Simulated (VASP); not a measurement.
# P8C in VASP: single point with PBE+D3(BJ)

Aim: the single point of P8C with PBE+D3(BJ).

Everything below comes from runs of VASP 6.6.1. Logs are shortened: lines on timing, memory, paths and dates and some standing lists are left out, and cuts for length are marked.

### Step 1. The cell of the first run

The cell holds a slab with vacuum, 9 atoms: a = 3.323 Å, b = 4.167 Å, c = 26.264 Å, α = 90.00°, β = 90.00°, γ = 90.00°.

### Step 2. Single point, PBE+D3(BJ)

Contents of INCAR:

```
PREC     = Accurate       # precision mode
ENCUT    = 520            # plane-wave cutoff, eV
EDIFF    = 1E-6           # SCF threshold, eV
ISMEAR   = 0              # smearing method
SIGMA    = 0.1            # smearing width, eV
LREAL    = False          # projectors in reciprocal space
LASPH    = True           # aspherical terms in the spheres
NELM     = 80             # most SCF steps
ALGO     = Fast           # electronic algorithm
ISIF     = 2              # what is computed and relaxed
LWAVE    = False          # write WAVECAR
LCHARG   = False          # write CHGCAR
LDIPOL   = True         
IDIPOL   = 3            
DIPOL    = 0.5 0.5 0.483
GGA      = PE             # functional
IVDW     = 12             # dispersion correction
NBANDS   = 32             # bands
```

Contents of KPOINTS:

```
Automatic mesh
0
Gamma
  9 7 1
```

Contents of POSCAR:

```
P8C
1.0
    3.3225242949      0.0000000000      0.0000000000
    0.0000000000      4.1668621241      0.0000000000
    0.0000000000      0.0000000000     26.2641153213
P C
8 1
Direct
    0.5000000000      0.9280971978      0.3236354964
    0.0000000000      0.5719028022      0.3236354964
    0.5000000000      0.0719028022      0.4061950995
    0.0000000000      0.4280971978      0.4061950995
    0.0023953206      0.9277385454      0.5190769600
    0.4976046794      0.5722614546      0.5190769600
    0.0304980072      0.0457871136      0.6057477413
    0.4695019928      0.4542128864      0.6057477413
    0.2500000000      0.7500000000      0.6398399705
```

Potentials or basis: VASP PAW PBE potentials, release 64 (P, C).

On the command line:

```console
$ cat potpaw_PBE.64/P/POTCAR potpaw_PBE.64/C/POTCAR > POTCAR
$ mpirun -np 1 vasp_std > vasp.out
```

OUTCAR:

```text
PREC = Accurate
   ENCUT = 520
   EDIFF = 1E-6
   ISMEAR = 0
   LREAL = False
   LASPH = True
   NELM = 80
   ISIF = 2
   GGA = PE
   IVDW = 12
 IVDW          = 12

 ion  position               nearest neighbor table
   1  0.500  0.928  0.324-   2 2.23   2 2.23   3 2.25
   2  0.000  0.572  0.324-   1 2.23   1 2.23   4 2.25
   3  0.500  0.072  0.406-   4 2.23   4 2.23   1 2.25
   4  0.000  0.428  0.406-   3 2.23   3 2.23   2 2.25
   5  0.002  0.928  0.519-   6 2.21   6 2.24   7 2.33
   6  0.498  0.572  0.519-   5 2.21   5 2.24   8 2.33
   7  0.030  0.046  0.606-   9 1.69   8 2.24   5 2.33   8 2.52   8 2.86
   8  0.470  0.454  0.606-   9 1.69   7 2.24   6 2.33   7 2.52   7 2.86
   9  0.250  0.750  0.640-   7 1.69   8 1.69

  LATTYP: Found a simple orthorhombic cell.
 ALAT       =     3.3225242949
 B/A-ratio  =     1.2541254041
 C/A-ratio  =     7.9048678024

  Lattice vectors:

 A1 = (   3.3225242949,   0.0000000000,   0.0000000000)
 A2 = (   0.0000000000,   4.1668621241,   0.0000000000)
 A3 = (   0.0000000000,   0.0000000000,  26.2641153213)

Analysis of symmetry for initial positions (statically):
=====================================================================
 Subroutine PRICEL returns:
 Original cell was already a primitive cell.

 Routine SETGRP: Setting up the symmetry group for a
 simple orthorhombic supercell.

 Subroutine GETGRP returns: Found  2 space group operations
 (whereof  1 operations were pure point group operations)
 out of a pool of  8 trial point group operations.

The static configuration has the point symmetry C_1 .
 The point group associated with its full space group is C_2 .

Analysis of symmetry for dynamics (positions and initial velocities):
=====================================================================
 Subroutine PRICEL returns:
 Original cell was already a primitive cell.

 Routine SETGRP: Setting up the symmetry group for a
 simple orthorhombic supercell.

 Subroutine GETGRP returns: Found  2 space group operations
 (whereof  1 operations were pure point group operations)
 out of a pool of  8 trial point group operations.

The dynamic configuration has the point symmetry C_1 .
 The point group associated with its full space group is C_2 .

 Subroutine INISYM returns: Found  2 space group operations
 (whereof  1 operations are pure point group operations),
 and found     1 'primitive' translations

----------------------------------------------------------------------------------------

                                     Primitive cell

  volume of cell :     363.6136

  direct lattice vectors                    reciprocal lattice vectors
     3.322524295  0.000000000  0.000000000     0.300975978  0.000000000  0.000000000
     0.000000000  4.166862124  0.000000000     0.000000000  0.239988742  0.000000000
     0.000000000  0.000000000 26.264115321     0.000000000  0.000000000  0.038074764

  length of vectors
     3.322524295  4.166862124 26.264115321     0.300975978  0.239988742  0.038074764

  position of ions in fractional coordinates (direct lattice)
     0.500000000  0.928097198  0.323635496
     0.000000000  0.571902802  0.323635496
     0.500000000  0.071902802  0.406195100
     0.000000000  0.428097198  0.406195100
     0.002395321  0.927738545  0.519076960
     0.497604679  0.572261455  0.519076960
     0.030498007  0.045787114  0.605747741
     0.469501993  0.454212886  0.605747741
     0.250000000  0.750000000  0.639839970

  ion indices of the primitive-cell ions
   primitive index   ion index
                 1           1
                 2           2
                 3           3
                 4           4
                 5           5
                 6           6
                 7           7
                 8           8
                 9           9

----------------------------------------------------------------------------------------

 KPOINTS: Automatic mesh

Automatic generation of k-mesh.
 Grid dimensions read from file:
 generate k-points for:    9    7    1

 Generating k-lattice:

  Cartesian coordinates                     Fractional coordinates (reciprocal lattice)
     0.033441775  0.000000000  0.000000000     0.111111111  0.000000000  0.000000000
     0.000000000  0.034284106  0.000000000     0.000000000  0.142857143  0.000000000
     0.000000000  0.000000000  0.038074764     0.000000000  0.000000000  1.000000000

  Length of vectors
     0.033441775  0.034284106  0.038074764

  Shift w.r.t. Gamma in fractional coordinates (k-lattice)
     0.000000000  0.000000000  0.000000000

 Subroutine IBZKPT returns following result:
 ===========================================

 Found     32 irreducible k-points:

 Following reciprocal coordinates:
            Coordinates               Weight
  0.000000  0.000000  0.000000      1.000000
  0.111111  0.000000  0.000000      2.000000
  0.222222  0.000000  0.000000      2.000000
  0.333333  0.000000  0.000000      2.000000
  0.444444  0.000000  0.000000      2.000000
  0.000000  0.142857  0.000000      2.000000
[... 16 lines left out ...]
  0.444444 -0.285714  0.000000      2.000000
  0.000000  0.428571  0.000000      2.000000
 [... further k-points ...]
   k-points           NKPTS =     32   k-points in BZ     NKDIM =     32   number of bands    NBANDS=     32
   number of dos      NEDOS =    301   number of ions     NIONS =      9
   total plane-waves  NPLWV = 175616
   dimension x,y,z NGX =    28 NGY =   32 NGZ =  196
   dimension x,y,z NGXF=    56 NGYF=   64 NGZF=  392
   ions per type =               8   1
   NGX,Y,Z   is equivalent  to a cutoff of  14.01, 12.77, 12.41 a.u.
   NGXF,Y,Z  is equivalent  to a cutoff of  28.02, 25.53, 24.81 a.u.
 SYSTEM =  unknown system
   PREC   = accura    normal or accurate (medium, high low for compatibility)
   ISTART =      0    job   : 0-new  1-cont  2-samecut
   ICHARG =      2    charge: 1-file 2-atom 10-const
   ISPIN  =      1    spin polarized calculation?
   LNONCOLLINEAR =      F non collinear calculations
   LSORBIT =      F    spin-orbit coupling
   LASPH  =      T    aspherical Exc in radial PAW
   ENCUT  =  520.0 eV  38.22 Ry    6.18 a.u.   6.18  7.75 48.83*2*pi/ulx,y,z
   NELM   =     80;   NELMIN=  2; NELMDL= -5     # of ELM steps
   EDIFF  = 0.1E-05   stopping-criterion for ELM
   LREAL  =      F    real-space projection
   EDIFFG = 0.1E-04   stopping-criterion for IOM
   NSW    =      0    number of steps for IOM
   IBRION =     -1    ionic relax: 0-MD 1-quasi-New 2-CG
   NFREE  =      0    steps in history (QN), initial steepest desc. (CG)
   ISIF   =      2    stress and relaxation
   ISYM   =      2    0-nonsym 1-usesym 2-fastsym
   POTIM  = 0.5000    time-step for ionic-motion
   TEBEG  =    0.0;   TEEND  =   0.0 temperature during run
   PSTRESS=    0.0 pullay stress
   NELECT =      44.0000    total number of electrons
   NUPDOWN=      -1.0000    fix difference up-down
   EMIN   =  10.00;   EMAX   =-10.00  energy-range for DOS
   EFERMI =   0.00;   METHOD = LEGACY
   ISMEAR =     0;   SIGMA  =   0.10  broadening in eV -4-tet -1-fermi 0-gaus
   EFERMI_NEDOS =   21; number of points for ismear=-14 and -15
   IALGO  =     68    algorithm
   IMIX   =      4    mixing-type and parameters
     AMIX     =   0.40;   BMIX     =  1.00
     AMIX_MAG =   1.60;   BMIX_MAG =  1.00
  volume/ion in A,a.u.               =      40.40       272.64
  Fermi-wavevector in a.u.,A,eV,Ry     =   0.809740  1.530187  8.921057  0.655679
  Thomas-Fermi vector in A             =   1.918787
   LORBIT       =      0    0 simple, 1 ext, 2 COOP (PROOUT), +10 PAW based schemes
   GGA     = PE    functional components
   LHFCALC =     F    Hartree Fock is set to
   AEXX    =    0.0000 exact exchange contribution
   IVDW    =    12    specifies the selected vdW correction
   LEPSILON=     F    determine dielectric tensor
   LRPA    =     F    only Hartree local field effects (RPA)
 non-spin polarized calculation
 RMM-DIIS sequential band-by-band and
 Gauss-broadening in eV      SIGMA  =   0.10
  energy-cutoff  :      520.00
  volume of cell :      363.61
 maximum number of plane-waves:      9856
 NGX is ok and might be reduce to    28
   NGX = 13   NGY = 15   NGZ = 97

 dipolmoment           0.000000      0.000000     -0.489647 electrons x Angstroem

 number of electron      43.9999997 magnetization

 dipolmoment           0.000000      0.000000      0.110989 electrons x Angstroem

 Free energy of the ion-electron system (eV)
  ---------------------------------------------------
  ext. energy  EPLUGINS =         0.00000000
  ---------------------------------------------------
  free energy    TOTEN  =       -48.86969308 eV

  energy without entropy =      -48.86019104  energy(sigma->0) =      -48.86494206

 E-fermi :  -0.4043     XC(G=0):  -4.6823

 val. band max:       -0.4322964813   @ k =   0.1111  -0.4286   0.0000
 cond. band min:      -0.3784092693   @ k =   0.0000   0.0000   0.0000
 fundamental gap:      0.0538872121
 Fermi energy:        -0.4042751157

 k-point     1 :       0.0000    0.0000    0.0000
  band No.  band energies     occupation
      1     -16.4665      2.00000
      2     -15.8507      2.00000
      3     -14.1182      2.00000
      4     -13.0596      2.00000
      5      -9.8456      2.00000
      6      -9.7259      2.00000
[... 24 lines left out ...]
     31       3.7307      0.00000
     32       3.8340      0.00000

 k-point     2 :       0.1111    0.0000    0.0000
  band No.  band energies     occupation
      1     -16.3441      2.00000
      2     -15.7044      2.00000
      3     -13.9863      2.00000
      4     -12.9097      2.00000
      5     -10.0364      2.00000
      6      -9.5351      2.00000
[... 24 lines left out ...]
     31       3.4555      0.00000
     32       3.9787      0.00000
[... 733 lines left out ...]
     31       3.7539      0.00000
     32       4.1849      0.00000

 k-point    24 :       0.0000    0.4286    0.0000
  band No.  band energies     occupation
      1     -15.3231      2.00000
      2     -14.7341      2.00000
      3     -14.0280      2.00000
      4     -13.8409      2.00000
      5     -13.4782      2.00000
      6      -9.7776      2.00000
[... 24 lines left out ...]
     31       2.8941      0.00000
     32       3.0573      0.00000

 [... further k-points ...]

------------------------ aborting loop because EDIFF is reached ----------------------------------------

 vacuum level on the upper side and lower side of the slab       (xc-potential included)         0.529        -0.891

 Edisp (eV)   -2.83274

 E8    (eV) :    -1.0975

  FORCE on cell =-STRESS in cart. coord.  units (eV):
  Direction    XX          YY          ZZ          XY          YZ          ZX
  --------------------------------------------------------------------------------------
  -------------------------------------------------------------------------------------
  Total      -0.48782     1.50752    -0.37408     0.84472     0.00000     0.00000
  in kB      -2.14947     6.64252    -1.64830     3.72205     0.00000     0.00000
  external pressure =        0.95 kB  Pullay stress =        0.00 kB

 VOLUME and BASIS-vectors are now :
 -----------------------------------------------------------------------------
  energy-cutoff  :      520.00
  volume of cell :      363.61
      direct lattice vectors                 reciprocal lattice vectors
     3.322524295  0.000000000  0.000000000     0.300975978  0.000000000  0.000000000
     0.000000000  4.166862124  0.000000000     0.000000000  0.239988742  0.000000000
     0.000000000  0.000000000 26.264115321     0.000000000  0.000000000  0.038074764

 POSITION                                       TOTAL-FORCE (eV/Angst)
 -----------------------------------------------------------------------------------
      1.66126      3.86725      8.50000         0.003210     -0.131656      0.080273
      0.00000      2.38304      8.50000        -0.003210      0.131656      0.080273
      1.66126      0.29961     10.66835         0.008315     -0.002008     -0.090110
      0.00000      1.78382     10.66835        -0.008315      0.002008     -0.090110
      0.00796      3.86576     13.63310         0.003526     -0.057118      0.019431
      1.65330      2.38453     13.63310        -0.003526      0.057118      0.019431
      0.10133      0.19079     15.90943         0.037368      0.001815     -0.008166
      1.55993      1.89264     15.90943        -0.037368     -0.001815     -0.008166
      0.83063      3.12515     16.80483         0.000000      0.000000     -0.002856
 -----------------------------------------------------------------------------------
    total drift:                                0.000000      0.000000     -0.000607

  FREE ENERGIE OF THE ION-ELECTRON SYSTEM (eV)
  ---------------------------------------------------
  free  energy   TOTEN  =       -51.7024323129 eV

  energy  without entropy=      -51.6929302674  energy(sigma->0) =      -51.69768129

 vacuum level on the upper side and lower side of the slab         5.605         4.160
```

Wall time 13 min (1 thread of Oxide Virtual Turin-like, shared host); peak memory 0.56 GiB.

Results:

| Property | Result |
| --- | --- |
| Free energy | -51.7024 eV |
| Largest force | 0.154 eV/Å |
| Band gap on the k mesh | zero (bands 22 and 23 overlap by 0.72 eV) |
| Dispersion energy per atom | -0.315 eV |

Forces on the atoms (eV/Å):
```
P    0.003 -0.132  0.080
P   -0.003  0.132  0.080
P    0.008 -0.002 -0.090
P   -0.008  0.002 -0.090
P    0.004 -0.057  0.019
P   -0.004  0.057  0.019
P    0.037  0.002 -0.008
P   -0.037 -0.002 -0.008
C    0.000  0.000 -0.003
```

The gap in the log of VASP goes by the Fermi energy; the results here count the filled bands.